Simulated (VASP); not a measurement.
# TiZn3 (Pm-3m) in VASP: notebook

TiZn3 is run at these levels: PBEsol; tasks: single point, relaxation of cell and atoms.

Program: VASP 6.6.1. These are calculated values, not measurements. Logs are shortened: lines on timing, memory, paths and dates and some standing lists are left out, and cuts for length are marked.

## Step 1: The cell of the first run

The structure is cubic, space group Pm-3m (No. 221). Conventional cell: a = 3.855 Å, b = 3.855 Å, c = 3.855 Å, α = 90.00°, β = 90.00°, γ = 90.00°. Within 3.6 Å of Ti (site symmetry m-3m) lie 12 Zn at 2.73 Å. Zn (site symmetry 4/mmm) has 4 Ti at 2.73 Å and 8 Zn at 2.73 Å within 3.6 Å.

## Step 2: Single point, PBEsol

Input file INCAR:

```
SYSTEM = TiZn3
PREC = Accurate ; ENCUT = 520
EDIFF = 1E-6 ; ISMEAR = 0
SIGMA = 0.1 ; LREAL = .False.
LASPH = .True. ; NELM = 100
ALGO = Normal ; ISIF = 2
LWAVE = .False. ; LCHARG = .False.
GGA = PS ; NBANDS = 32
```

Input file KPOINTS:

```
regular mesh
0
Gamma
  10 10 10
  0 0 0
```

Input file POSCAR:

```
TiZn3
1.0
    3.8551754218      0.0000000000      0.0000000000
    0.0000000000      3.8551754218      0.0000000000
    0.0000000000      0.0000000000      3.8551754218
Ti Zn
1 3
Direct
    0.0000000000      0.0000000000      0.0000000000
    0.0000000000      0.5000000000      0.5000000000
    0.5000000000      0.0000000000      0.5000000000
    0.5000000000      0.5000000000      0.0000000000
```

Potentials or basis: VASP PAW PBE potentials, release 64 (Ti_sv, Zn).

Run with:

```sh
> cat potpaw_PBE.64/Ti_sv/POTCAR potpaw_PBE.64/Zn/POTCAR > POTCAR
> mpirun -np 1 vasp_std > vasp.out
```

OUTCAR:

```text
SYSTEM = TiZn3
   PREC = Accurate
   ENCUT = 520
   EDIFF = 1E-6
   ISMEAR = 0
   LREAL = .False.
   LASPH = .True.
   NELM = 100
   ISIF = 2
   GGA = PS

 ion  position               nearest neighbor table
   1  0.000  0.000  0.000-   2 2.73   3 2.73   4 2.73   2 2.73   3 2.73   2 2.73   4 2.73   2 2.73
                             3 2.73   4 2.73   3 2.73   4 2.73
   2  0.000  0.500  0.500-   1 2.73   3 2.73   4 2.73   1 2.73   4 2.73   1 2.73   3 2.73   1 2.73
                             3 2.73   4 2.73   4 2.73   3 2.73
   3  0.500  0.000  0.500-   1 2.73   2 2.73   4 2.73   1 2.73   4 2.73   2 2.73   4 2.73   4 2.73
                             1 2.73   2 2.73   1 2.73   2 2.73
   4  0.500  0.500  0.000-   1 2.73   2 2.73   3 2.73   2 2.73   3 2.73   1 2.73   3 2.73   3 2.73
                             1 2.73   2 2.73   2 2.73   1 2.73

  LATTYP: Found a simple cubic cell.
 ALAT       =     3.8551754218

  Lattice vectors:

 A1 = (   3.8551754218,   0.0000000000,   0.0000000000)
 A2 = (   0.0000000000,   3.8551754218,   0.0000000000)
 A3 = (   0.0000000000,   0.0000000000,   3.8551754218)

Analysis of symmetry for initial positions (statically):
=====================================================================
 Subroutine PRICEL returns:
 Original cell was already a primitive cell.

 Routine SETGRP: Setting up the symmetry group for a
 simple cubic supercell.

 Subroutine GETGRP returns: Found 48 space group operations
 (whereof 48 operations were pure point group operations)
 out of a pool of 48 trial point group operations.

The static configuration has the point symmetry O_h .

Analysis of symmetry for dynamics (positions and initial velocities):
=====================================================================
 Subroutine PRICEL returns:
 Original cell was already a primitive cell.

 Routine SETGRP: Setting up the symmetry group for a
 simple cubic supercell.

 Subroutine GETGRP returns: Found 48 space group operations
 (whereof 48 operations were pure point group operations)
 out of a pool of 48 trial point group operations.

The dynamic configuration has the point symmetry O_h .

 Subroutine INISYM returns: Found 48 space group operations
 (whereof 48 operations are pure point group operations),
 and found     1 'primitive' translations

----------------------------------------------------------------------------------------

                                     Primitive cell

  volume of cell :      57.2971

  direct lattice vectors                    reciprocal lattice vectors
     3.855175422  0.000000000  0.000000000     0.259391569  0.000000000  0.000000000
     0.000000000  3.855175422  0.000000000     0.000000000  0.259391569  0.000000000
     0.000000000  0.000000000  3.855175422     0.000000000  0.000000000  0.259391569

  length of vectors
     3.855175422  3.855175422  3.855175422     0.259391569  0.259391569  0.259391569

  position of ions in fractional coordinates (direct lattice)
     0.000000000  0.000000000  0.000000000
     0.000000000  0.500000000  0.500000000
     0.500000000  0.000000000  0.500000000
     0.500000000  0.500000000  0.000000000

  ion indices of the primitive-cell ions
   primitive index   ion index
                 1           1
                 2           2
                 3           3
                 4           4

----------------------------------------------------------------------------------------

 KPOINTS: regular mesh

Automatic generation of k-mesh.
 Grid dimensions read from file:
 generate k-points for:   10   10   10

 Generating k-lattice:

  Cartesian coordinates                     Fractional coordinates (reciprocal lattice)
     0.025939157  0.000000000  0.000000000     0.100000000  0.000000000  0.000000000
     0.000000000  0.025939157  0.000000000     0.000000000  0.100000000  0.000000000
     0.000000000  0.000000000  0.025939157     0.000000000  0.000000000  0.100000000

  Length of vectors
     0.025939157  0.025939157  0.025939157

  Shift w.r.t. Gamma in fractional coordinates (k-lattice)
     0.000000000  0.000000000  0.000000000

 Subroutine IBZKPT returns following result:
 ===========================================

 Found     56 irreducible k-points:

 Following reciprocal coordinates:
            Coordinates               Weight
  0.000000  0.000000  0.000000      1.000000
  0.100000  0.000000  0.000000      6.000000
  0.200000  0.000000  0.000000      6.000000
  0.300000  0.000000  0.000000      6.000000
  0.400000  0.000000  0.000000      6.000000
  0.500000  0.000000  0.000000      3.000000
[... 16 lines left out ...]
  0.200000  0.100000  0.100000     24.000000
  0.300000  0.100000  0.100000     24.000000
 [... further k-points ...]
   k-points           NKPTS =     56   k-points in BZ     NKDIM =     56   number of bands    NBANDS=     32
   number of dos      NEDOS =    301   number of ions     NIONS =      4
   total plane-waves  NPLWV =  27000
   dimension x,y,z NGX =    30 NGY =   30 NGZ =   30
   dimension x,y,z NGXF=    60 NGYF=   60 NGZF=   60
   ions per type =               1   3
   NGX,Y,Z   is equivalent  to a cutoff of  12.94, 12.94, 12.94 a.u.
   NGXF,Y,Z  is equivalent  to a cutoff of  25.87, 25.87, 25.87 a.u.
 SYSTEM =  TiZn3
   PREC   = accura    normal or accurate (medium, high low for compatibility)
   ISTART =      0    job   : 0-new  1-cont  2-samecut
   ICHARG =      2    charge: 1-file 2-atom 10-const
   ISPIN  =      1    spin polarized calculation?
   LNONCOLLINEAR =      F non collinear calculations
   LSORBIT =      F    spin-orbit coupling
   LASPH  =      T    aspherical Exc in radial PAW
   ENCUT  =  520.0 eV  38.22 Ry    6.18 a.u.   7.17  7.17  7.17*2*pi/ulx,y,z
   NELM   =    100;   NELMIN=  2; NELMDL= -5     # of ELM steps
   EDIFF  = 0.1E-05   stopping-criterion for ELM
   LREAL  =      F    real-space projection
   EDIFFG = 0.1E-04   stopping-criterion for IOM
   NSW    =      0    number of steps for IOM
   IBRION =     -1    ionic relax: 0-MD 1-quasi-New 2-CG
   NFREE  =      0    steps in history (QN), initial steepest desc. (CG)
   ISIF   =      2    stress and relaxation
   ISYM   =      2    0-nonsym 1-usesym 2-fastsym
   POTIM  = 0.5000    time-step for ionic-motion
   TEBEG  =    0.0;   TEEND  =   0.0 temperature during run
   PSTRESS=    0.0 pullay stress
   NELECT =      48.0000    total number of electrons
   NUPDOWN=      -1.0000    fix difference up-down
   EMIN   =  10.00;   EMAX   =-10.00  energy-range for DOS
   EFERMI =   0.00;   METHOD = LEGACY
   ISMEAR =     0;   SIGMA  =   0.10  broadening in eV -4-tet -1-fermi 0-gaus
   EFERMI_NEDOS =   21; number of points for ismear=-14 and -15
   IALGO  =     38    algorithm
   IMIX   =      4    mixing-type and parameters
     AMIX     =   0.40;   BMIX     =  1.00
     AMIX_MAG =   1.60;   BMIX_MAG =  1.00
  volume/ion in A,a.u.               =      14.32        96.66
  Fermi-wavevector in a.u.,A,eV,Ry     =   1.543279  2.916374 32.405131  2.381710
  Thomas-Fermi vector in A             =   2.648964
   LORBIT       =      0    0 simple, 1 ext, 2 COOP (PROOUT), +10 PAW based schemes
   GGA     = PS    functional components
   LHFCALC =     F    Hartree Fock is set to
   AEXX    =    0.0000 exact exchange contribution
   IVDW    =     0    specifies the selected vdW correction
   LEPSILON=     F    determine dielectric tensor
   LRPA    =     F    only Hartree local field effects (RPA)
 non-spin polarized calculation
 Gauss-broadening in eV      SIGMA  =   0.10
  energy-cutoff  :      520.00
  volume of cell :       57.30
 maximum number of plane-waves:      1568
 NGX is ok and might be reduce to    30
   NGX = 15   NGY = 15   NGZ = 15

 number of electron      47.9999926 magnetization

 Free energy of the ion-electron system (eV)
  ---------------------------------------------------
  ext. energy  EPLUGINS =         0.00000000
  ---------------------------------------------------
  free energy    TOTEN  =       -13.94502028 eV

  energy without entropy =      -13.92631325  energy(sigma->0) =      -13.93566677

 E-fermi :   4.5931     XC(G=0): -12.1848

 val. band max:        4.5921421327   @ k =   0.2000   0.2000   0.0000
 cond. band min:       4.6053528905   @ k =   0.5000   0.3000   0.0000
 fundamental gap:      0.0132107577
 Fermi energy:         4.5930916607

 k-point     1 :       0.0000    0.0000    0.0000
  band No.  band energies     occupation
      1     -51.8127      2.00000
      2     -28.1873      2.00000
      3     -28.1873      2.00000
      4     -28.1873      2.00000
      5      -4.9461      2.00000
      6      -3.1719      2.00000
[... 24 lines left out ...]
     31      10.4570      0.00000
     32      13.4860      0.00000

 k-point     2 :       0.1000    0.0000    0.0000
  band No.  band energies     occupation
      1     -51.8126      2.00000
      2     -28.1898      2.00000
      3     -28.1872      2.00000
      4     -28.1872      2.00000
      5      -4.8393      2.00000
      6      -3.1457      2.00000
[... 24 lines left out ...]
     31      11.0819      0.00000
     32      13.4024      0.00000

 k-point     3 :       0.2000    0.0000    0.0000
  band No.  band energies     occupation
      1     -51.8123      2.00000
      2     -28.1964      2.00000
      3     -28.1870      2.00000
      4     -28.1870      2.00000
      5      -4.5262      2.00000
      6      -3.0719      2.00000
[... 24 lines left out ...]
     31      12.6898      0.00000
     32      12.9031      0.00000

 k-point     4 :       0.3000    0.0000    0.0000
  band No.  band energies     occupation
      1     -51.8119      2.00000
      2     -28.2046      2.00000
      3     -28.1867      2.00000
      4     -28.1867      2.00000
      5      -4.0389      2.00000
      6      -2.9655      2.00000
[... 24 lines left out ...]
     31      11.8838      0.00000
     32      11.8838      0.00000

 k-point     5 :       0.4000    0.0000    0.0000
  band No.  band energies     occupation
      1     -51.8116      2.00000
      2     -28.2113      2.00000
      3     -28.1865      2.00000
      4     -28.1865      2.00000
      5      -3.5019      2.00000
      6      -2.8734      2.00000
[... 584 lines left out ...]
     31      11.8006      0.00000
     32      12.1725      0.00000

 k-point    22 :       0.1000    0.1000    0.1000
  band No.  band energies     occupation
      1     -51.8124      2.00000
      2     -28.1901      2.00000
      3     -28.1893      2.00000
      4     -28.1893      2.00000
      5      -4.6300      2.00000
      6      -3.0943      2.00000
[... 24 lines left out ...]
     31      11.4400      0.00000
     32      12.8936      0.00000

 k-point    23 :       0.2000    0.1000    0.1000
  band No.  band energies     occupation
      1     -51.8121      2.00000
      2     -28.1961      2.00000
      3     -28.1895      2.00000
      4     -28.1890      2.00000
      5      -4.3269      2.00000
      6      -3.0219      2.00000
[... 24 lines left out ...]
     31      11.8067      0.00000
     32      12.2924      0.00000

 k-point    24 :       0.3000    0.1000    0.1000
  band No.  band energies     occupation
      1     -51.8117      2.00000
      2     -28.2041      2.00000
      3     -28.1892      2.00000
      4     -28.1887      2.00000
      5      -3.8612      2.00000
      6      -2.9164      2.00000
[... 24 lines left out ...]
     31      11.5551      0.00000
     32      11.7385      0.00000

 [... further k-points ...]

------------------------ aborting loop because EDIFF is reached ----------------------------------------

  FORCE on cell =-STRESS in cart. coord.  units (eV):
  Direction    XX          YY          ZZ          XY          YZ          ZX
  --------------------------------------------------------------------------------------
  -------------------------------------------------------------------------------------
  Total        0.0496347      0.0496347      0.0496347     -0.0000000      0.0000000     -0.0000000
  in kB        1.3879165      1.3879165      1.3879165     -0.0000000      0.0000000     -0.0000000
  external PRESSURE =       1.3879165 kB  Pullay stress =       0.0000000 kB

 VOLUME and BASIS-vectors are now :
 -----------------------------------------------------------------------------
  energy-cutoff  :      520.00
  volume of cell :       57.30
      direct lattice vectors                 reciprocal lattice vectors
     3.855175422  0.000000000  0.000000000     0.259391569  0.000000000  0.000000000
     0.000000000  3.855175422  0.000000000     0.000000000  0.259391569  0.000000000
     0.000000000  0.000000000  3.855175422     0.000000000  0.000000000  0.259391569

 POSITION                                       TOTAL-FORCE (eV/Angst)
 -----------------------------------------------------------------------------------
      0.00000      0.00000      0.00000         0.000000      0.000000      0.000000
      0.00000      1.92759      1.92759         0.000000      0.000000      0.000000
      1.92759      0.00000      1.92759         0.000000      0.000000      0.000000
      1.92759      1.92759      0.00000         0.000000      0.000000      0.000000
 -----------------------------------------------------------------------------------
    total drift:                                0.000000      0.000000     -0.000000

  FREE ENERGIE OF THE ION-ELECTRON SYSTEM (eV)
  ---------------------------------------------------
  free  energy   TOTEN  =       -13.9450202842 eV

  energy  without entropy=      -13.9263132469  energy(sigma->0) =      -13.93566677
```

It took 36 s on 1 thread of Intel Xeon 6975P-C (Granite Rapids), shared host; peak memory 0.22 GiB.

Results:

```
Free energy            : -13.9450 eV
Pressure               : 0.1 GPa
Band gap on the k mesh : zero (bands 24 and 25 overlap by 2.16 eV)
```

Levels at points of the mesh, in eV from the Fermi level:
| k point | band 22 | band 23 | band 24 | band 25 | band 26 | band 27 |
| --- | --- | --- | --- | --- | --- | --- |
| (0.00, 0.00, 0.00) | -0.70 | 0.25 | 0.25 | 0.25 | 1.63 | 1.63 |
| (0.50, 0.00, 0.00) | -0.42 | -0.42 | -0.38 | 1.62 | 1.72 | 3.85 |
| (0.50, 0.50, 0.00) | -3.57 | -3.15 | 0.26 | 0.26 | 1.78 | 2.27 |
| (0.50, 0.50, 0.50) | -2.37 | -2.37 | -1.45 | -1.45 | -1.45 | 2.00 |

Caveat: the PAW data sets were made with another functional, which shifts forces and pressure a little.

## Step 3: Relaxation of cell and atoms, PBEsol

This run uses another cell than the first one, of 15.20 Å³/atom.

Input file INCAR:

```
PREC = Accurate
ENCUT = 600
EDIFF = 1E-7
ISMEAR = 0
SIGMA = 0.1
LREAL = F
LASPH = T
NELM = 100
ALGO = Normal
ISIF = 3
LWAVE = F
LCHARG = F
GGA = PS
IBRION = 2
NSW = 100
EDIFFG = -0.005
```

Input file KPOINTS:

```
regular mesh
0
Gamma
  10 10 10
```

Input file POSCAR:

```
TiZn3
1.0
    3.9322000000      0.0000000000      0.0000000000
    0.0000000000      3.9322000000      0.0000000000
    0.0000000000      0.0000000000      3.9322000000
Ti Zn
1 3
Direct
    0.0000000000      0.0000000000      0.0000000000
    0.0000000000      0.5000000000      0.5000000000
    0.5000000000      0.0000000000      0.5000000000
    0.5000000000      0.5000000000      0.0000000000
```

Potentials or basis: VASP PAW PBE potentials, release 64 (Ti_sv, Zn).

Run with:

```sh
> cat potpaw_PBE.64/Ti_sv/POTCAR potpaw_PBE.64/Zn/POTCAR > POTCAR
> mpirun -np 1 vasp_std > vasp.out
```

Run time: 86 s. Hardware: 1 thread of Intel Xeon 6975P-C (Granite Rapids), shared host; peak memory 0.25 GiB.

The run converged. Its results:

| Quantity | Value |
| --- | --- |
| Free energy | -13.9465 eV |
| Relaxed volume | 14.37 Å³/atom |
| Relaxed cell | a = 3.859 Å, b = 3.859 Å, c = 3.859 Å, α = 90.00°, β = 90.00°, γ = 90.00° |
| Space group after relaxing (to 0.1 Å) | Pm-3m (No. 221) |
| Energy gained by relaxing | 15.5 meV/atom |
| Ionic steps | 3 |
| Pressure after relaxing | 0.0 GPa |
| Band gap on the k mesh | zero (bands 24 and 25 overlap by 2.15 eV) |

Step by step:
| step | energy change (eV) | largest force (eV/Å) | pressure (GPa) | volume (Å³) |
| --- | --- | --- | --- | --- |
| 1 | 0.0000 | 0.0000 | -5.68 | 60.80 |
| 2 | -0.0513 | 0.0000 | 2.72 | 56.18 |
| 3 | -0.0621 | 0.0000 | -0.01 | 57.47 |

Final structure:
```xyz
4
Lattice="3.8590 0.0000 0.0000 0.0000 3.8590 0.0000 0.0000 0.0000 3.8590" Properties=species:S:1:pos:R:3 pbc="T T T"
Ti    0.0000    0.0000    0.0000
Zn    0.0000    1.9295    1.9295
Zn    1.9295    0.0000    1.9295
Zn    1.9295    1.9295    0.0000
```

Levels at points of the mesh, in eV from the Fermi level:
| k point | band 21 | band 22 | band 23 | band 24 | band 25 | band 26 | band 27 | band 28 |
| --- | --- | --- | --- | --- | --- | --- | --- | --- |
| (0.00, 0.00, 0.00) | -0.70 | -0.70 | 0.25 | 0.25 | 0.25 | 1.62 | 1.62 | 1.62 |
| (0.50, 0.00, 0.00) | -6.17 | -0.42 | -0.42 | -0.38 | 1.61 | 1.71 | 3.83 | 4.37 |
| (0.50, 0.50, 0.00) | -3.56 | -3.56 | -3.14 | 0.26 | 0.26 | 1.77 | 2.25 | 2.43 |
| (0.50, 0.50, 0.50) | -2.37 | -2.37 | -2.37 | -1.45 | -1.45 | -1.45 | 1.99 | 1.99 |

Caveat: the PAW data sets were made with another functional, which shifts forces and pressure a little.

## Step 4: Single point, PBEsol

Input file INCAR:

```
ALGO = Normal ; EDIFF = 1E-7
ENCUT = 520 ; GGA = PS
ISIF = 2 ; ISMEAR = -1
LASPH = T ; LCHARG = F
LREAL = F ; LWAVE = F
NBANDS = 32 ; NELM = 100
PREC = Accurate ; SIGMA = 0.15
```

Input file KPOINTS:

```
k-points
0
Gamma
  12 12 12
```

Input file POSCAR:

```
TiZn3
1.0
    3.8574337001      0.0000000000      0.0000000000
    0.0000000000      3.8574337001      0.0000000000
    0.0000000000      0.0000000000      3.8574337001
Ti Zn
1 3
Direct
    0.0000000000      0.0000000000      0.0000000000
    0.0000000000      0.5000000000      0.5000000000
    0.5000000000      0.0000000000      0.5000000000
    0.5000000000      0.5000000000      0.0000000000
```

Run with:

```sh
> cat potpaw_PBE.64/Ti_sv/POTCAR potpaw_PBE.64/Zn/POTCAR > POTCAR
> mpirun -np 1 vasp_std > vasp.out
```

It took 62 s on 1 thread of Intel Xeon 6975P-C (Granite Rapids), shared host; peak memory 0.26 GiB.

The run converged. Its results:

* Free energy: -14.0494 eV
* Pressure: 0.4 GPa
* Band gap on the k mesh: zero (bands 24 and 25 overlap by 2.12 eV)

Levels at points of the mesh, in eV from the Fermi level:
| k point | band 22 | band 23 | band 24 | band 25 | band 26 | band 27 |
| --- | --- | --- | --- | --- | --- | --- |
| (0.00, 0.00, 0.00) | -0.74 | 0.20 | 0.20 | 0.20 | 1.59 | 1.59 |
| (0.50, 0.00, 0.00) | -0.46 | -0.46 | -0.42 | 1.58 | 1.68 | 3.78 |
| (0.50, 0.50, 0.00) | -3.61 | -3.19 | 0.22 | 0.22 | 1.74 | 2.22 |
| (0.50, 0.50, 0.50) | -2.42 | -2.42 | -1.50 | -1.50 | -1.50 | 1.96 |

Caveat: the PAW data sets were made with another functional, which shifts forces and pressure a little.

## Step 5: Overview

```csv
task,cell,k mesh,cutoff (eV),smearing,gap on the mesh (eV),pressure (GPa)
single point,"a = 3.855 Å, 4 atoms",10 × 10 × 10,520,gaussian 0.1 eV,none,0.1
relaxation of cell and atoms,"relaxed from a = 3.932 Å, 4 atoms",10 × 10 × 10,600,gaussian 0.1 eV,none,0.0
single point,"a = 3.857 Å, 4 atoms",12 × 12 × 12,520,fermi-dirac 0.15 eV,none,0.4
```

Alike in all rows: level PBEsol; potentials or basis VASP PAW PBE potentials, release 64 (Ti_sv, Zn); no spin polarisation.

Caveats: the PAW data sets were made with another functional, which shifts forces and pressure a little.

Total energies depend on the potentials used, so only differences within one code and one set of settings carry meaning.
